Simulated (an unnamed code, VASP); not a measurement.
# Cross-check of CsI between VASP and the unnamed code, part 2 of 2

One calculation is typed for both programs; each brings its own data sets and cutoff. How far apart do they land? The cell is taken from a series of VASP runs on this material, whose earlier steps may have relaxed, scaled or displaced it; both programs get it as it stands.

VASP 6.6.1 and the unnamed code.

So far: The starting structure; VASP: band structure, r2SCAN-EpsX with an exact-exchange share of 0.291.

### Step 3. The unnamed code: band structure, r2SCAN-EpsX with an exact-exchange share of 0.291

Level of this step: the unnamed code beside VASP: Kohn-Sham DFT, plane waves, r2SCAN-EpsX (unnamed code).

The unnamed code runs on its default PAW (the set named soft_2) files.

The same cell, functional, mesh and smearing now go to the unnamed code, which takes its cutoff from its data sets.

input.yaml reads:

```yaml
crystal:
  lattice:
    - [4.5667, 0.0, 0.0]
    - [0.0, 4.5667, 0.0]
    - [0.0, 0.0, 4.5667]
  atoms:
    - { symbol: Cs, position: [0.0, 0.0, 0.0] }
    - { symbol: I, position: [0.5, 0.5, 0.5] }
hamiltonian:
  xc: { exchange: r2scan, correlation: r2scan, exx: { coeff: 0.291 } }
  pseudopotentials: { kind: paw }
kpoints:
  mp_grid: { grid: [3, 3, 3] }
  band_path:
    path:
      - [0.0, 0.0, 0.0]
      - [0.0, 0.27778, 0.0]
      - [0.0, 0.5, 0.0]
      - [0.33333, 0.5, 0.0]
      - [0.5, 0.5, 0.0]
      - [0.44444, 0.44444, 0.0]
      - [0.16667, 0.16667, 0.0]
      - [0.11111, 0.11111, 0.11111]
      - [0.38889, 0.38889, 0.38889]
      - [0.38889, 0.5, 0.38889]
      - [0.05556, 0.5, 0.05556]
      - [0.5, 0.5, 0.16667]
      - [0.5, 0.5, 0.5]
    npoints: 1
scf:
  occupations: { method: gaussian, width: 0.03 }
  n_extra_bands: 7
output:
  forces: true
  stress: true
  eigenvalues: true
```

The run is started by

```bash
$ dft run input.yaml --threads 4 --pin off --max-ram 9216MiB --backend cpu --events-out ev --progress --plain --runs-dir out
```

Numbers of over 12 decimals in the logs are rounded to 6 here.

The log of the run:

```text
Warning: output.stress: scf.convergence.dr2_threshold = 1e-7 eV (the SCF's general default) is looser than the 2e-10 eV advised for a printed stress (1e-10 eV for each atom of the cell: 2). What an SCF threshold leaves in a stress goes as its square root, and in the free energy as the threshold itself, and one threshold admits the most on a small cell: [figures from the program's tests cut] Set scf.convergence.dr2_threshold to 2e-10 eV or tighter. The threshold is an SCF's pass mark: one that does not reach it within its budget of iterations ends unconverged, or closes short of it on a stop that the run arms, and scf.convergence.dr2_threshold's page says what that costs each kind of run
Warning: output.stress: scf.exx.energy_threshold = 1e-6 eV is looser than the 2e-8 eV advised for a stress under a hybrid functional (1e-8 eV for each atom of the cell: 2). Every SCF of the exchange loop can meet its threshold on dr2 while the loop round them stops early: no threshold on dr2 bounds what that leaves in the stress. Set scf.exx.energy_threshold to 2e-8 eV or tighter. The threshold is the loop's pass mark: a loop that does not reach it within its budget of cycles ends unconverged, and scf.exx.energy_threshold's page has the law
scf.n_extra_bands = 7 over 13 filled bands (N_el = 26.0): the run solves 20 bands
Engine: dft, aarch64-unknown-linux-gnu
Pseudopotentials: kind: paw
Pseudopotential: Cs, paw, valence charge 9, recommended cutoff 500 eV (meta_gga), Cs.paw
Pseudopotential: I, paw, valence charge 17, recommended cutoff 500 eV (meta_gga), I.paw
Functional definition: unnamed
  parameter a_1 = 0.291
  exchange = (1 - a_1)*r2scan_x + a_1*exact_x
  correlation = r2scan_c
Crystal: 2 atoms, lattice volume = 95.237 Å³
Basis set: ecut = 500 eV, 2469 PW (Γ), exchange–correlation on 144×144×144 points (64 copies of the dense FFT grid, shifted against one another)
Bands: 20, of which v1, the nominal top of the filled ones, is band 13 counted from 1 (12 counted from 0)
Symmetry: 48 space group operations
Space group: Pm-3m (ITA 221), of the structure as read, at distance tolerance 4.6e-5 Å
k-points: 4 of 27
Non-local potential: Cs, projectors of the file, l = 0: 3, l = 1: 2, l = 2: 2, l = 3: 2
Non-local potential: I, projectors of the file, l = 0: 2, l = 1: 2, l = 2: 2, l = 3: 2
PAW form: soft (Blöchl's): semilocal exchange-correlation on the pseudo side does not see the compensation charge
PAW frozen core: Cs, regenerated for the run's functional, and the local potential with it (the file was generated under x = pbe(κ = 0.804, μ = 0.219515), c = pbe(β = 0.066725))
PAW frozen core: I, regenerated for the run's functional, and the local potential with it (the file was generated under x = pbe(κ = 0.804, μ = 0.219515), c = pbe(β = 0.066725))
PAW one-centre angular grid: Cs, 302 points (default); XC on 160 Gauss nodes
PAW one-centre angular grid: I, 590 points (default); XC on 160 Gauss nodes
Initial density: superposition of atomic densities (neutral atoms: chi_scale 0, normalization atom), corrected by the library's trained network
Initial wavefunctions: pseudopotential atomic-orbital guess
Functional: x = r2scan, c = r2scan; τ floored in thin density (d = 2e-4 eV/Å³), warm-up for x = 0.709 r2scan + 0.291 exact, c = r2scan; τ floored in thin density (d = 2e-4 eV/Å³)
SCF iter   1: F=—  HF=-13217.476665 eV  |F-HF|=—  |Δ(HF+E_count)|=         —  Δρ=2.70e-3  dr2=8.15e-3  dr2_τ=7.15e-4  ethr=1.77e-3  ⟨swp⟩=13.8  Hψ=465  notcnv=0
preconditioner: auto → none  [insulator: Δε(μ)=4.740 eV  Ē_g=12.572 eV  σ=0.030 eV  W_gap=1.00  n_scr=18 (ndim 8)  ℏωp=14.2 eV  f_vac=0.023  D(μ)=0.00/eV (n_scr^D=0)]
iter 2 solved again at ethr=2.89e-6 eV; its pass at ethr=3.13e-5 eV (dr2=7.50e-4 eV) is discarded
SCF iter   2: F=-13217.488830 eV  HF=-13217.488969 eV  |F-HF|=1.39e-4  |Δ(HF+E_count)|=   1.23e-2  Δρ=9.73e-4  dr2=7.47e-4  dr2_τ=6.59e-5  ethr=2.89e-6  ⟨swp⟩=3.0  Hψ=416  notcnv=0
SCF 1 stopped early in 2 iterations: F = -13217.488830 eV  dr2 = 7.47e-4
  greatest PAW one-centre occupation: 0.999 electrons in one spin orbital (limit 2), on the I atom at site 1 (counted from 0), in its partial waves of l = 2
Initial density: handed on by an earlier stage of this run
Initial wavefunctions: those handed on with the density
Functional: x = 0.709 r2scan + 0.291 exact, c = r2scan; τ floored in thin density (d = 2e-4 eV/Å³)
Frozen-core exchange: fock
SCF iter   1: F=—  HF=-13218.063581 eV  |F-HF|=—  |Δ(HF+E_count)|=         —  Δρ=1.56e-3  dr2=2.64e-3  dr2_τ=4.55e-5  ethr=2.87e-5  ⟨swp⟩=7.0  Hψ=352  notcnv=0
preconditioner: auto → none  [insulator: Δε(μ)=6.325 eV  Ē_g=14.793 eV  σ=0.030 eV  W_gap=1.00  n_scr=18 (ndim 8)  ℏωp=14.2 eV  f_vac=0.021  D(μ)=0.00/eV (n_scr^D=0)]
SCF iter   2: F=—  HF=-13218.063171 eV  |F-HF|=—  |Δ(HF+E_count)|=   4.11e-4  Δρ=6.67e-4  dr2=4.62e-4  dr2_τ=1.19e-5  ethr=9.24e-6  ⟨swp⟩=3.0  Hψ=181  notcnv=0
SCF iter   3: F=—  HF=-13218.064960 eV  |F-HF|=—  |Δ(HF+E_count)|=   1.79e-3  Δρ=1.58e-4  dr2=3.58e-5  dr2_τ=6.19e-7  ethr=1.15e-6  ⟨swp⟩=3.5  Hψ=228  notcnv=0
SCF iter   4: F=—  HF=-13218.064968 eV  |F-HF|=—  |Δ(HF+E_count)|=   7.99e-6  Δρ=5.27e-5  dr2=4.57e-6  dr2_τ=9.05e-8  ethr=1.09e-7  ⟨swp⟩=3.0  Hψ=148  notcnv=0
SCF iter   5: F=-13218.064994 eV  HF=-13218.064994 eV  |F-HF|=1.80e-7  |Δ(HF+E_count)|=   2.61e-5  Δρ=3.45e-5  dr2=6.73e-7  dr2_τ=3.71e-8  ethr=6.46e-9  ⟨swp⟩=4.0  Hψ=273  notcnv=0
SCF 2 stopped early in 5 iterations: F = -13218.064994 eV  dr2 = 6.73e-7
hybrid outer 1: dexx = +1.742e-3 eV, tail = 1.42e-5 eV
Frozen-core exchange: fock
SCF iter   1: F=—  HF=-13218.065013 eV  |F-HF|=—  |Δ(HF+E_count)|=         —  Δρ=3.12e-5  dr2=1.21e-6  dr2_τ=5.15e-8  ethr=2.73e-7  ⟨swp⟩=5.2  Hψ=196  notcnv=0
preconditioner: auto → none  [insulator: Δε(μ)=6.307 eV  Ē_g=14.784 eV  σ=0.030 eV  W_gap=1.00  n_scr=18 (ndim 8)  ℏωp=14.2 eV  f_vac=0.023  D(μ)=0.00/eV (n_scr^D=0)]
SCF iter   2: F=—  HF=-13218.065013 eV  |F-HF|=—  |Δ(HF+E_count)|=   3.56e-7  Δρ=7.54e-6  dr2=6.81e-8  dr2_τ=4.03e-9  ethr=4.13e-9  ⟨swp⟩=3.2  Hψ=168  notcnv=0
SCF iter   3: F=—  HF=-13218.065013 eV  |F-HF|=—  |Δ(HF+E_count)|=   2.39e-7  Δρ=4.54e-6  dr2=2.44e-8  dr2_τ=8.11e-10  ethr=1.26e-10  ⟨swp⟩=4.2  Hψ=247  notcnv=0  defer=1
SCF iter   4: F=-13218.065013 eV  HF=-13218.065013 eV  |F-HF|=1.89e-10  |Δ(HF+E_count)|=   8.39e-9  Δρ=5.54e-7  dr2=8.25e-10  dr2_τ=2.65e-11  ethr=8.43e-11  ⟨swp⟩=3.0  Hψ=147  notcnv=0
SCF 3 converged in 4 iterations: F = -13218.065013 eV  dr2 = 8.25e-10
  Residual-converged pass: ⟨swp⟩=3.0  Hψ=174  notcnv=0  max |occ|·‖R‖ = 2.4e-6 eV (tolerance 2.4e-6 eV)  dr2=8.52e-10  dr2_τ=2.99e-11  dr2_onsite=4.11e-11  max |Δocc| = 0.0e0
hybrid outer 2: dexx = +2.902e-7 eV, tail = 1.03e-8 eV, Δε = 3.02e-3 eV (about 1.18e-4 eV left of the loop's levels)
NSCF: frozen V_eff on 13 k-points
hybrid SCF converged: 2 outer / 9 inner (+2 warm-up), last move |dexx| = 2.90e-7 eV, tail = 1.03e-8 eV
Stability not checked: this state was not tested for a lower state beside it, because the functional holds exact exchange (a hybrid, or Hartree-Fock), whose exchange loop this test does not read (fock_operator; see scf.lower_state_search)
Free energy (F): -13218.065013 eV
Frozen-core exchange: fock
Harris-Foulkes:  -13218.065013 eV  (|F-HF|=1.89e-10)
Internal energy: -13218.065013 eV  (E = F + TS)
E sigma→0 (E₀):  -13218.065013 eV
Fermi energy:    5.637189 eV
--- Per-component energies (eV) ---
  E_band       = -514.950580
  E_kinetic    = 331.698237
  E_local      = -2446.105653  (includes V_loc(G=0)·N_el)
  E_nonlocal   = -61.087486
  E_hartree    = 1217.317691
  E_xc         = -210.341647
  E_vxc        = -201.474165  (∫ρ·V_xc dr)
  E_exx        = -89.876676  (= α·E_x^exact, valence–valence)
  E_paw        = -9917.272178  (= ΣΔE_a)
  E_vpaw       = -401.422832  (= ΣTr[D̂ρ^β])
  E_aug_tail   = -0.000031  (compensation charges beyond the density's cutoff)
  E_vtau       = 8.559268  (kinetic-family band-sum trace: ∫τ·v_τ [+ j·A + Jᵃ·Aᵃ] dr)
  E_ewald      = -2041.990108
  E_core_change = -0.407162  (= ΣΔE_core)
  E_smearing   = -0.000000  (= −TS)
  E_closure    = -0.000002  (closes the sum)
  Σ components = -13218.065013   (vs F -13218.065013, Δ=0.00e0)
--- Forces (eV/Å), atoms counted from 1 ---
  atom   1  Cs     0.00000000     0.00000000    -0.00000000
  atom   2  I      0.00000000    -0.00000000     0.00000000
  max |Σ_I F_I| component: 1.22e-29 eV/Å
--- Stress (GPa, compression-positive) ---
        0.293407       0.000000       0.000000
        0.000000       0.293407       0.000000
       -0.000000       0.000000       0.293407
  P = ⅓ Tr σ = 0.2934 GPa (2.934 kbar)
--- Band table (eV) ---
  k-point 0: bands = [... 9 lower, -5.1662, 2.4839, 2.4839, 2.4839, 8.7903, 8.9219, 8.9219, 12.9882, ... 3 higher]
  k-point 1: bands = [... 9 lower, -5.1102, 1.2101, 2.3678, 2.3678, 9.6116, 10.5632, 11.0458, 12.4307, ... 3 higher]
  k-point 2: bands = [... 9 lower, -5.0724, 1.4814, 1.7818, 2.4774, 9.6292, 10.2471, 11.4301, 12.1260, ... 3 higher]
  k-point 3: bands = [... 9 lower, -5.3740, 1.4884, 1.4884, 1.6868, 10.6347, 11.3127, 11.3127, 12.2447, ... 3 higher]
```

Wall time 24 s (4 threads of Arm Neoverse V2, shared host); peak memory 1 GiB; 84 s of CPU time.

In the SCF lines HF is the Harris–Foulkes energy and dr2 the Hartree energy of the density residual, in eV; the loop may stop once dr2 is under the threshold and the program's other checks hold. Hψ counts applications of the Hamiltonian.

### Step 4. Side by side

Known differences besides the potentials themselves: exact exchange at q = 0 is treated differently, which shows on coarse meshes; VASP keeps PBE cores, the unnamed code makes them for the functional; the data sets hold 26 valence electrons in the unnamed code (default PAW (the set named soft_2) files) and 16 in VASP; the cutoff is 500 eV in the unnamed code and 350 eV in VASP; VASP takes a coarser grid for exact exchange (PRECFOCK = Fast). Total energies have different zeros and are not compared.

Both answers:

```tsv
quantity	unnamed code	VASP	difference
gap over the path points (eV)	6.207	6.192	+0.015
```

Levels at points of the path, from each program's valence-band top (eV; 4 filled, then empty):

```tsv
k (reciprocal lattice)	unnamed code	VASP
0.000 0.000 0.000	-7.75 -0.10 -0.10 -0.10 6.21 6.34 6.34	-7.75 -0.10 -0.10 -0.10 6.19 6.36 6.36
0.000 0.278 0.000	-7.71 -1.13 -0.19 -0.19 6.83 7.54 7.99	-7.71 -1.11 -0.20 -0.20 6.85 7.54 8.00
0.000 0.500 0.000	-7.67 -1.72 -0.26 -0.26 7.49 8.87 9.02	-7.68 -1.73 -0.27 -0.27 7.51 8.87 9.12
0.333 0.500 0.000	-7.64 -1.17 -0.81 -0.07 6.83 7.54 8.84	-7.64 -1.17 -0.80 -0.07 6.84 7.55 8.86
0.500 0.500 0.000	-7.63 -0.98 -0.98 0.00 6.44 7.25 8.52	-7.63 -0.97 -0.97 0.00 6.45 7.26 8.53
0.444 0.444 0.000	-7.63 -1.00 -0.96 -0.02 6.53 7.32 8.55	-7.63 -1.00 -0.95 -0.02 6.54 7.33 8.56
0.167 0.167 0.000	-7.71 -0.71 -0.37 -0.15 6.86 7.22 7.33	-7.71 -0.70 -0.36 -0.16 6.88 7.21 7.35
0.111 0.111 0.111	-7.70 -0.48 -0.26 -0.26 6.87 6.87 6.98	-7.70 -0.48 -0.25 -0.25 6.88 6.88 6.96
0.389 0.389 0.389	-8.00 -1.28 -1.28 -1.12 8.35 9.02 9.02	-7.99 -1.28 -1.28 -1.12 8.37 9.04 9.04
0.389 0.500 0.389	-7.98 -1.36 -1.34 -1.20 8.60 9.00 9.14	-7.98 -1.37 -1.33 -1.19 8.62 9.01 9.15
```

Among the levels compared at these points, filled levels agree within 16 meV and empty ones within 96 meV.

### Step 5. Outcome

```yaml
difference_in_gap_over_the_path_points_band_structure_r2scan_epsx_with_an_exact_exchange_share_of_0p291: 0.015 eV
```

**Reading.** The difference in gap over the path points is 0.015 eV (band structure, r2SCAN-EpsX with an exact-exchange share of 0.291), within the 0.08 eV picked in this series as the mark of a large difference. Such differences can come from data sets, numerical settings and the points named under the comparisons, not from the functional's error against experiment.

[Lines on the potential files, build, host, timing and source positions are cut from VASP's logs without a mark.]

[Logs are printed without paths, hosts, clocks, repeated set-up lines and the standing remarks that a program may print on its own settings, such as how far it seeks lower states.]

[Hosts, paths, dates, database ids (printed as entryN), source tags and the programs' standing remarks are cut or masked in the printed files.]
